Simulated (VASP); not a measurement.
# TiRe (Pm-3m) in VASP: further runs

TiRe is run at these levels: PBEsol; tasks: single point.

All numbers are computed with VASP 6.6.1; they aren't measurements. Logs are shortened: lines on timing, memory, paths and dates and some standing lists are left out, and cuts for length are marked.

## (1) The cell of the first run

Symmetry: Pm-3m, No. 221, cubic system. Conventional cell: a = 3.118 Å, b = 3.118 Å, c = 3.118 Å, α = 90.00°, β = 90.00°, γ = 90.00°. Within 3.6 Å of Ti (site symmetry m-3m) lie 8 Re at 2.70 Å and 6 Ti at 3.12 Å. Re (site symmetry m-3m) has 8 Ti at 2.70 Å and 6 Re at 3.12 Å within 3.6 Å.

## (2) Single point, PBEsol, collinear spin

Contents of INCAR:

```
SYSTEM = TiRe
PREC = Accurate ; ENCUT = 520
EDIFF = 1E-7 ; ISMEAR = -1
SIGMA = 0.1 ; LREAL = .FALSE.
LASPH = .TRUE. ; NELM = 150
ALGO = Normal ; ISIF = 2
LWAVE = .FALSE. ; LCHARG = .FALSE.
ISPIN = 2 ; MAGMOM = 0.5 0.5
LORBIT = 11 ; NUPDOWN = 1.0
LMAXMIX = 4 ; GGA = PS
NBANDS = 20
```

Contents of KPOINTS:

```
regular mesh
0
G
  11 11 11
  0 0 0
```

Contents of POSCAR:

```
TiRe
1.0
    3.1180000000      0.0000000000      0.0000000000
    0.0000000000      3.1180000000      0.0000000000
    0.0000000000      0.0000000000      3.1180000000
Ti Re
1 1
Direct
    0.5000000000      0.5000000000      0.5000000000
    0.0000000000      0.0000000000      0.0000000000
```

Potentials or basis: VASP PAW PBE potentials, release 64 (Ti_sv, Re).

Command:

```bash
> cat potpaw_PBE.64/Ti_sv/POTCAR potpaw_PBE.64/Re/POTCAR > POTCAR
> mpirun -np 1 vasp_std > vasp.out
```

OUTCAR:

```text
SYSTEM = TiRe
   PREC = Accurate
   ENCUT = 520
   EDIFF = 1E-7
   ISMEAR = -1
   LREAL = .FALSE.
   LASPH = .TRUE.
   NELM = 150
   ISIF = 2
   ISPIN = 2
   LORBIT = 11
   NUPDOWN = 1.0
   GGA = PS

 ion  position               nearest neighbor table
   1  0.500  0.500  0.500-   2 2.70   2 2.70   2 2.70   2 2.70   2 2.70   2 2.70   2 2.70   2 2.70

   2  0.000  0.000  0.000-   1 2.70   1 2.70   1 2.70   1 2.70   1 2.70   1 2.70   1 2.70   1 2.70

  LATTYP: Found a simple cubic cell.
 ALAT       =     3.1180000000

  Lattice vectors:

 A1 = (   3.1180000000,   0.0000000000,   0.0000000000)
 A2 = (   0.0000000000,   3.1180000000,   0.0000000000)
 A3 = (   0.0000000000,   0.0000000000,   3.1180000000)

Analysis of symmetry for initial positions (statically):
=====================================================================
 Subroutine PRICEL returns:
 Original cell was already a primitive cell.

 Routine SETGRP: Setting up the symmetry group for a
 simple cubic supercell.

 Subroutine GETGRP returns: Found 48 space group operations
 (whereof 48 operations were pure point group operations)
 out of a pool of 48 trial point group operations.

The static configuration has the point symmetry O_h .

Analysis of symmetry for dynamics (positions and initial velocities):
=====================================================================
 Subroutine PRICEL returns:
 Original cell was already a primitive cell.

 Routine SETGRP: Setting up the symmetry group for a
 simple cubic supercell.

 Subroutine GETGRP returns: Found 48 space group operations
 (whereof 48 operations were pure point group operations)
 out of a pool of 48 trial point group operations.

The dynamic configuration has the point symmetry O_h .

Analysis of structural, dynamic, and magnetic symmetry:
=====================================================================
 Subroutine PRICEL returns:
 Original cell was already a primitive cell.

 Routine SETGRP: Setting up the symmetry group for a
 simple cubic supercell.

 Subroutine GETGRP returns: Found 48 space group operations
 (whereof 48 operations were pure point group operations)
 out of a pool of 48 trial point group operations.

The overall configuration has the point symmetry O_h .

 Subroutine INISYM returns: Found 48 space group operations
 (whereof 48 operations are pure point group operations),
 and found     1 'primitive' translations

----------------------------------------------------------------------------------------

                                     Primitive cell

  volume of cell :      30.3130

  direct lattice vectors                    reciprocal lattice vectors
     3.118000000  0.000000000  0.000000000     0.320718409  0.000000000  0.000000000
     0.000000000  3.118000000  0.000000000     0.000000000  0.320718409  0.000000000
     0.000000000  0.000000000  3.118000000     0.000000000  0.000000000  0.320718409

  length of vectors
     3.118000000  3.118000000  3.118000000     0.320718409  0.320718409  0.320718409

  position of ions in fractional coordinates (direct lattice)
     0.500000000  0.500000000  0.500000000
     0.000000000  0.000000000  0.000000000

  ion indices of the primitive-cell ions
   primitive index   ion index
                 1           1
                 2           2

----------------------------------------------------------------------------------------

 KPOINTS: regular mesh

Automatic generation of k-mesh.
 Grid dimensions read from file:
 generate k-points for:   11   11   11

 Generating k-lattice:

  Cartesian coordinates                     Fractional coordinates (reciprocal lattice)
     0.029156219  0.000000000  0.000000000     0.090909091  0.000000000  0.000000000
     0.000000000  0.029156219  0.000000000     0.000000000  0.090909091  0.000000000
     0.000000000  0.000000000  0.029156219     0.000000000  0.000000000  0.090909091

  Length of vectors
     0.029156219  0.029156219  0.029156219

  Shift w.r.t. Gamma in fractional coordinates (k-lattice)
     0.000000000  0.000000000  0.000000000

 Subroutine IBZKPT returns following result:
 ===========================================

 Found     56 irreducible k-points:

 Following reciprocal coordinates:
            Coordinates               Weight
  0.000000  0.000000  0.000000      1.000000
  0.090909  0.000000  0.000000      6.000000
  0.181818  0.000000  0.000000      6.000000
  0.272727  0.000000  0.000000      6.000000
  0.363636  0.000000  0.000000      6.000000
  0.454545  0.000000  0.000000      6.000000
[... 16 lines left out ...]
  0.181818  0.090909  0.090909     24.000000
  0.272727  0.090909  0.090909     24.000000
 [... further k-points ...]
   k-points           NKPTS =     56   k-points in BZ     NKDIM =     56   number of bands    NBANDS=     20
   number of dos      NEDOS =    301   number of ions     NIONS =      2
   total plane-waves  NPLWV =  13824
   dimension x,y,z NGX =    24 NGY =   24 NGZ =   24
   dimension x,y,z NGXF=    48 NGYF=   48 NGZF=   48
   ions per type =               1   1
   NGX,Y,Z   is equivalent  to a cutoff of  12.80, 12.80, 12.80 a.u.
   NGXF,Y,Z  is equivalent  to a cutoff of  25.59, 25.59, 25.59 a.u.
 SYSTEM =  TiRe
   PREC   = accura    normal or accurate (medium, high low for compatibility)
   ISTART =      0    job   : 0-new  1-cont  2-samecut
   ICHARG =      2    charge: 1-file 2-atom 10-const
   ISPIN  =      2    spin polarized calculation?
   LNONCOLLINEAR =      F non collinear calculations
   LSORBIT =      F    spin-orbit coupling
   LASPH  =      T    aspherical Exc in radial PAW
   ENCUT  =  520.0 eV  38.22 Ry    6.18 a.u.   5.80  5.80  5.80*2*pi/ulx,y,z
   NELM   =    150;   NELMIN=  2; NELMDL= -5     # of ELM steps
   EDIFF  = 0.1E-06   stopping-criterion for ELM
   LREAL  =      F    real-space projection
   EDIFFG = 0.1E-05   stopping-criterion for IOM
   NSW    =      0    number of steps for IOM
   IBRION =     -1    ionic relax: 0-MD 1-quasi-New 2-CG
   NFREE  =      0    steps in history (QN), initial steepest desc. (CG)
   ISIF   =      2    stress and relaxation
   ISYM   =      2    0-nonsym 1-usesym 2-fastsym
   POTIM  = 0.5000    time-step for ionic-motion
   TEBEG  =    0.0;   TEEND  =   0.0 temperature during run
   PSTRESS=    0.0 pullay stress
   NELECT =      19.0000    total number of electrons
   NUPDOWN=       1.0000    fix difference up-down
   EMIN   =  10.00;   EMAX   =-10.00  energy-range for DOS
   EFERMI =   0.00;   METHOD = LEGACY
   ISMEAR =    -1;   SIGMA  =   0.10  broadening in eV -4-tet -1-fermi 0-gaus
   EFERMI_NEDOS =   21; number of points for ismear=-14 and -15
   IALGO  =     38    algorithm
   IMIX   =      4    mixing-type and parameters
     AMIX     =   0.40;   BMIX     =  1.00
     AMIX_MAG =   1.60;   BMIX_MAG =  1.00
  volume/ion in A,a.u.               =      15.16       102.28
  Fermi-wavevector in a.u.,A,eV,Ry     =   1.401038  2.647578 26.706978  1.962908
  Thomas-Fermi vector in A             =   2.523939
   LORBIT       =     11    0 simple, 1 ext, 2 COOP (PROOUT), +10 PAW based schemes
   GGA     = PS    functional components
   LHFCALC =     F    Hartree Fock is set to
   AEXX    =    0.0000 exact exchange contribution
   IVDW    =     0    specifies the selected vdW correction
   LEPSILON=     F    determine dielectric tensor
   LRPA    =     F    only Hartree local field effects (RPA)
 spin polarized calculation
  energy-cutoff  :      520.00
  volume of cell :       30.31
 maximum number of plane-waves:       837
 NGX is ok and might be reduce to    24
   NGX = 11   NGY = 11   NGZ = 11

 number of electron      18.9999997 magnetization       1.0000000

 Free energy of the ion-electron system (eV)
  ---------------------------------------------------
  ext. energy  EPLUGINS =         0.00000000
  ---------------------------------------------------
  free energy    TOTEN  =       -22.27341902 eV

  energy without entropy =      -22.21474481  energy(sigma->0) =      -22.24408191

 E-fermi :   7.7762     XC(G=0): -13.0008

 val. band max:        8.8473814170   @ k =   0.4545   0.0909   0.0909
 cond. band min:       7.7966838770   @ k =   0.1818   0.0909   0.0909
 fundamental gap:     -1.0506975400
 Fermi energy:         8.8520436839

 spin component 1

 k-point     1 :       0.0000    0.0000    0.0000
  band No.  band energies     occupation
      1     -47.9781      1.00000
      2     -24.2487      1.00000
      3     -24.2487      1.00000
      4     -24.2487      1.00000
      5       0.1752      1.00000
      6       3.7073      1.00000
[... 12 lines left out ...]
     19      25.6147      0.00000
     20      25.6147      0.00000

 k-point     2 :       0.0909    0.0000    0.0000
  band No.  band energies     occupation
      1     -47.9763      1.00000
      2     -24.2670      1.00000
      3     -24.2484      1.00000
      4     -24.2484      1.00000
      5       0.3537      1.00000
      6       3.7969      1.00000
[... 12 lines left out ...]
     19      25.3017      0.00000
     20      25.8883      0.00000

 k-point     3 :       0.1818    0.0000    0.0000
  band No.  band energies     occupation
      1     -47.9712      1.00000
      2     -24.3157      1.00000
      3     -24.2476      1.00000
      4     -24.2476      1.00000
      5       0.8651      1.00000
      6       4.0597      1.00000
[... 12 lines left out ...]
     19      24.8198      0.00000
     20      26.2990      0.00000

 k-point     4 :       0.2727    0.0000    0.0000
  band No.  band energies     occupation
      1     -47.9646      1.00000
      2     -24.3790      1.00000
      3     -24.2465      1.00000
      4     -24.2465      1.00000
      5       1.6322      1.00000
      6       4.4746      1.00000
[... 429 lines left out ...]
 k-point    23 :       0.1818    0.0909    0.0909
  band No.  band energies     occupation
      1     -47.9680      1.00000
      2     -24.3139      1.00000
      3     -24.2645      1.00000
      4     -24.2619      1.00000
      5       1.1896      1.00000
      6       4.2787      1.00000
[... 12 lines left out ...]
     19      25.0073      0.00000
     20      25.8689      0.00000

 k-point    24 :       0.2727    0.0909    0.0909
  band No.  band energies     occupation
      1     -47.9618      1.00000
      2     -24.3745      1.00000
      3     -24.2610      1.00000
      4     -24.2609      1.00000
      5       1.9164      1.00000
      6       4.6534      1.00000
[... 12 lines left out ...]
     19      24.5388      0.00000
     20      25.8358      0.00000

 [... further k-points ...]

 spin component 2

 k-point     1 :       0.0000    0.0000    0.0000
  band No.  band energies     occupation
      1     -47.7754      1.00000
      2     -24.0429      1.00000
      3     -24.0429      1.00000
      4     -24.0429      1.00000
      5       0.5289      1.00000
      6       3.9920      1.00000
[... 12 lines left out ...]
     19      25.9785      0.00000
     20      25.9786      0.00000

 k-point     2 :       0.0909    0.0000    0.0000
  band No.  band energies     occupation
      1     -47.7736      1.00000
      2     -24.0610      1.00000
      3     -24.0426      1.00000
      4     -24.0426      1.00000
      5       0.7071      1.00000
      6       4.0814      1.00000
[... 12 lines left out ...]
     19      25.6378      0.00000
     20      26.2515      0.00000

 k-point     3 :       0.1818    0.0000    0.0000
  band No.  band energies     occupation
      1     -47.7686      1.00000
      2     -24.1094      1.00000
      3     -24.0418      1.00000
      4     -24.0418      1.00000
      5       1.2175      1.00000
      6       4.3438      1.00000
[... 12 lines left out ...]
     19      25.1330      0.00000
     20      26.6739      0.00000

 k-point     4 :       0.2727    0.0000    0.0000
  band No.  band energies     occupation
      1     -47.7620      1.00000
      2     -24.1721      1.00000
      3     -24.0407      1.00000
      4     -24.0407      1.00000
      5       1.9825      1.00000
      6       4.7585      1.00000
[... 429 lines left out ...]
 k-point    23 :       0.1818    0.0909    0.0909
  band No.  band energies     occupation
      1     -47.7653      1.00000
      2     -24.1075      1.00000
      3     -24.0586      1.00000
      4     -24.0560      1.00000
      5       1.5419      1.00000
      6       4.5636      1.00000
[... 12 lines left out ...]
     19      25.3218      0.00000
     20      26.1935      0.00000

 k-point    24 :       0.2727    0.0909    0.0909
  band No.  band energies     occupation
      1     -47.7592      1.00000
      2     -24.1676      1.00000
      3     -24.0551      1.00000
      4     -24.0550      1.00000
      5       2.2670      1.00000
      6       4.9387      1.00000
[... 12 lines left out ...]
     19      24.8429      0.00000
     20      26.1572      0.00000

 [... further k-points ...]

------------------------ aborting loop because EDIFF is reached ----------------------------------------

  FORCE on cell =-STRESS in cart. coord.  units (eV):
  Direction    XX          YY          ZZ          XY          YZ          ZX
  --------------------------------------------------------------------------------------
  -------------------------------------------------------------------------------------
  Total       -1.0095637     -1.0095637     -1.0095637     -0.0000000     -0.0000000      0.0000000
  in kB      -53.3600208    -53.3600208    -53.3600208     -0.0000000     -0.0000000      0.0000000
  external PRESSURE =     -53.3600208 kB  Pullay stress =       0.0000000 kB

 VOLUME and BASIS-vectors are now :
 -----------------------------------------------------------------------------
  energy-cutoff  :      520.00
  volume of cell :       30.31
      direct lattice vectors                 reciprocal lattice vectors
     3.118000000  0.000000000  0.000000000     0.320718409  0.000000000  0.000000000
     0.000000000  3.118000000  0.000000000     0.000000000  0.320718409  0.000000000
     0.000000000  0.000000000  3.118000000     0.000000000  0.000000000  0.320718409

 POSITION                                       TOTAL-FORCE (eV/Angst)
 -----------------------------------------------------------------------------------
      1.55900      1.55900      1.55900         0.000000      0.000000      0.000000
      0.00000      0.00000      0.00000         0.000000      0.000000      0.000000
 -----------------------------------------------------------------------------------
    total drift:                                0.000000      0.000000     -0.000000

  FREE ENERGIE OF THE ION-ELECTRON SYSTEM (eV)
  ---------------------------------------------------
  free  energy   TOTEN  =       -22.2734190163 eV

  energy  without entropy=      -22.2147448106  energy(sigma->0) =      -22.24408191

 total charge

# of ion       s       p       d       tot
------------------------------------------
    1        2.248   6.208   1.953  10.408
    2        0.622   0.501   4.878   6.000
--------------------------------------------------
tot          2.870   6.708   6.831  16.409

 magnetization (x)

# of ion       s       p       d       tot
------------------------------------------
    1        0.006   0.042   0.202   0.250
    2        0.011   0.093   0.462   0.567
--------------------------------------------------
tot          0.017   0.135   0.664   0.816
```

Run time: 42 s. Hardware: 1 thread of Intel Xeon Platinum 8488C (Sapphire Rapids), shared host; peak memory 0.18 GiB.

Results:

```
Free energy                                           : -22.2734 eV
Pressure                                              : -5.3 GPa
Net moment                                            : 1.00 μB per cell
Site moments                                          : Ti +0.25; Re +0.57 μB
Valence electrons inside the program's atomic spheres : Ti 10.41; Re 6.00
```

Caveat: the cell stands under tension; the PAW data sets were made with another functional, which shifts forces and pressure a little; spin-orbit coupling is left out, which moves the levels of the heavy elements; the total moment is fixed, so each spin has its own Fermi level and the state may be an excited one.

(Part 1 of 2 ends here.)
